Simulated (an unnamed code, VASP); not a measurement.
## Cross-check of CaC2 (C2/m) between VASP and the unnamed code

One calculation is typed for both programs; each brings its own data sets. How far apart do they land? The cell is taken from a series of runs on this material, whose earlier steps may have relaxed, scaled, displaced or heated it; both programs get it as it stands.

Method: plane waves, with VASP 6.6.1 beside it; PBE0 form with 40 % exact exchange, in the unnamed code.

In doubt: a hybrid run on one k-point (step 3), which bears on gaps, levels and energies.

## (1) Set-up

The cell holds 48 atoms: 16 Ca and 32 C. Cell: a = 12.179 Å, b = 9.383 Å, c = 12.179 Å, α = 99.2°, β = 143.9°, γ = 95.2°.

## (2) VASP: single point, PBE0 form with 40 % exact exchange

With cell and atoms fixed, the geometry can't cause a difference; cores, projectors, grids and the points listed under the comparison can.

Lines of VASP's logs that name or quote its potential files are left out.

The run reads the wave functions of an earlier VASP run, which isn't shown here.

Input file INCAR:

```
SYSTEM = CaC2
PREC = Accurate
ENCUT = 520
EDIFF = 1E-06
NELM = 100
ISMEAR = 0
SIGMA = 0.01
LREAL = Auto
ALGO = Normal
LHFCALC = .TRUE.
AEXX = 0.4
GGA = PE
LASPH = .TRUE.
NBANDS = 177
PRECFOCK = Fast
LORBIT = 11
LWAVE = .FALSE.
LCHARG = .FALSE.
ISIF = 2
```

Input file POSCAR:

```
CaC2
1.0
   -9.2042096200      3.7770015200      7.0248205400
    4.9348411900     -3.7770015200      7.0306227900
    9.2042096200      3.7770015200     -7.0248205400
Ca C
16 32
Direct
    0.1271203363      0.0267417058      0.3996213695
    0.1271203363      0.5267417058      0.8996213695
    0.3771203363      0.2767417058      0.8996213695
    0.3771203363      0.7767417058      0.3996213695
    0.6271203363      0.0267417058      0.8996213695
    0.6271203363      0.5267417058      0.3996213695
    0.8771203363      0.2767417058      0.3996213695
    0.8771203363      0.7767417058      0.8996213695
    0.1228796637      0.2232582942      0.1003786305
    0.1228796637      0.7232582942      0.6003786305
    0.3728796637      0.4732582942      0.6003786305
    0.3728796637      0.9732582942      0.1003786305
    0.6228796637      0.2232582942      0.6003786305
    0.6228796637      0.7232582942      0.1003786305
    0.8728796637      0.4732582942      0.1003786305
    0.8728796637      0.9732582942      0.6003786305
    0.0322334636      0.0716934389      0.5394599753
    0.0322334636      0.5716934389      0.0394599753
    0.2822334636      0.3216934389      0.0394599753
    0.2822334636      0.8216934389      0.5394599753
    0.5322334636      0.0716934389      0.0394599753
    0.5322334636      0.5716934389      0.5394599753
    0.7822334636      0.3216934389      0.5394599753
    0.7822334636      0.8216934389      0.0394599753
    0.2177665364      0.1783065611      0.9605400247
    0.2177665364      0.6783065611      0.4605400247
    0.4677665364      0.4283065611      0.4605400247
    0.4677665364      0.9283065611      0.9605400247
    0.7177665364      0.1783065611      0.4605400247
    0.7177665364      0.6783065611      0.9605400247
    0.9677665364      0.4283065611      0.9605400247
    0.9677665364      0.9283065611      0.4605400247
    0.0283280316      0.2533486759      0.2250206443
    0.0283280316      0.7533486759      0.7250206443
    0.2783280316      0.0033486759      0.2250206443
    0.2783280316      0.5033486759      0.7250206443
    0.5283280316      0.2533486759      0.7250206443
    0.5283280316      0.7533486759      0.2250206443
    0.7783280316      0.0033486759      0.7250206443
    0.7783280316      0.5033486759      0.2250206443
    0.2216719684      0.4966513241      0.7749793557
    0.2216719684      0.9966513241      0.2749793557
    0.4716719684      0.2466513241      0.7749793557
    0.4716719684      0.7466513241      0.2749793557
    0.7216719684      0.4966513241      0.2749793557
    0.7216719684      0.9966513241      0.7749793557
    0.9716719684      0.2466513241      0.2749793557
    0.9716719684      0.7466513241      0.7749793557
```

Input file KPOINTS:

```
Automatic mesh
0
Gamma
1 1 1
0 0 0
```

The projector-augmented-wave data sets are Ca_sv and C (PBE family, release 64).

Run with:

```bash
$ export OMP_NUM_THREADS=3
$ mpirun -np 1 vasp_gam
```

Numbers of over 12 decimals in the logs are rounded to 6 here.

The log of the run:

```text
[banner, memory and clock lines left out]
running    1 mpi-ranks, on    1 nodes
[...]
Offloading initialized ...    1 GPUs detected
[...]
LDA part: xc-table for (Slater+PW92), standard interpolation
 found WAVECAR, reading the header
 POSCAR, INCAR and KPOINTS ok, starting setup
[...]
reading WAVECAR
 the WAVECAR file was read successfully
 initial charge from wavefunction
 entering main loop
       N       E                     dE             d eps       ncg     rms          rms(c)
DAV:   1    -0.425103539181E+03   -0.42510E+03   -0.17392E+01   354   0.104E+01    0.375E+00
DAV:   2    -0.425504474195E+03   -0.40094E+00   -0.11811E+00   420   0.242E+00    0.271E+00
DAV:   3    -0.425491294436E+03    0.13180E-01   -0.11625E-01   427   0.847E-01    0.154E+00
DAV:   4    -0.425473792134E+03    0.17502E-01   -0.22311E-02   451   0.445E-01    0.866E-01
[...]
DAV:  10    -0.425463841512E+03    0.20808E-04   -0.21454E-05   331   0.113E-02    0.265E-02
DAV:  11    -0.425463836680E+03    0.48319E-05   -0.76844E-06   355   0.719E-03    0.154E-02
DAV:  12    -0.425463836392E+03    0.28791E-06   -0.23347E-06   291   0.424E-03
   1 F= -.42546384E+03 E0= -.42546384E+03  d E =-.497698-137
```

From OUTCAR (step 2):

```text
  Total       10.7860640     13.8221330      6.1200207     -0.0000000      0.0000000     -1.5400584
  in kB       23.0201145     29.4998329     13.0616300     -0.0000000      0.0000000     -3.2868636
  external PRESSURE =      21.8605258 kB  Pullay stress =       0.0000000 kB

 POSITION                                       TOTAL-FORCE (eV/Angst)
 -----------------------------------------------------------------------------------
      2.64012      1.88850     -1.72626         0.001926     -0.000000      0.005238
      9.70965      1.88850     -1.72336         0.001926     -0.000000      0.005238
      6.17489      3.77700     -1.72481         0.001926     -0.000000      0.005238
      4.04020      0.00000      5.30291         0.001926     -0.000000      0.005238
      2.64012      5.66550     -1.72626         0.001926     -0.000000      0.005238
      0.50544      1.88850      5.30146         0.001926     -0.000000      0.005238
     -3.02932      3.77700      5.30001         0.001926     -0.000000      0.005238
      4.04020      3.77700      5.30291         0.001926     -0.000000      0.005238
      0.89464      0.00000      1.72771        -0.001926      0.000000     -0.005238
      7.96417      0.00000      1.73061        -0.001926      0.000000     -0.005238
      4.42940      1.88850      1.72916        -0.001926      0.000000     -0.005238
      2.29472     -1.88850      8.75688        -0.001926      0.000000     -0.005238
      0.89464      3.77700      1.72771        -0.001926      0.000000     -0.005238
     -1.24004     -0.00000      8.75543        -0.001926      0.000000     -0.005238
[...]
-----------------------------------------------------------------------------------
    total drift:                               -0.000002      0.000002     -0.000002

  FREE ENERGIE OF THE ION-ELECTRON SYSTEM (eV)
  ---------------------------------------------------
  free  energy   TOTEN  =      -425.4638363925 eV

  energy  without entropy=     -425.4638363925  energy(sigma->0) =     -425.46383639

[... 3 further parts left out ...]
[key lines of the parts left out:]
E-fermi :  -0.8954
```

The run ends at a pressure of 2.19 GPa, with forces up to 0.28 eV/Å.

(Continued in part 2 of 2.)

[Lines on the potential files, build, host, timing and source positions are cut from VASP's logs without a mark.]

[Logs are printed without paths, hosts, clocks, repeated set-up lines and the standing remarks that a program may print on its own settings, such as how far it seeks lower states.]

[Hosts, paths, dates, database ids (printed as entryN), source tags and the programs' standing remarks are cut or masked in the printed files.]

[VASP runs that did not converge can be left out without a line of their own.]
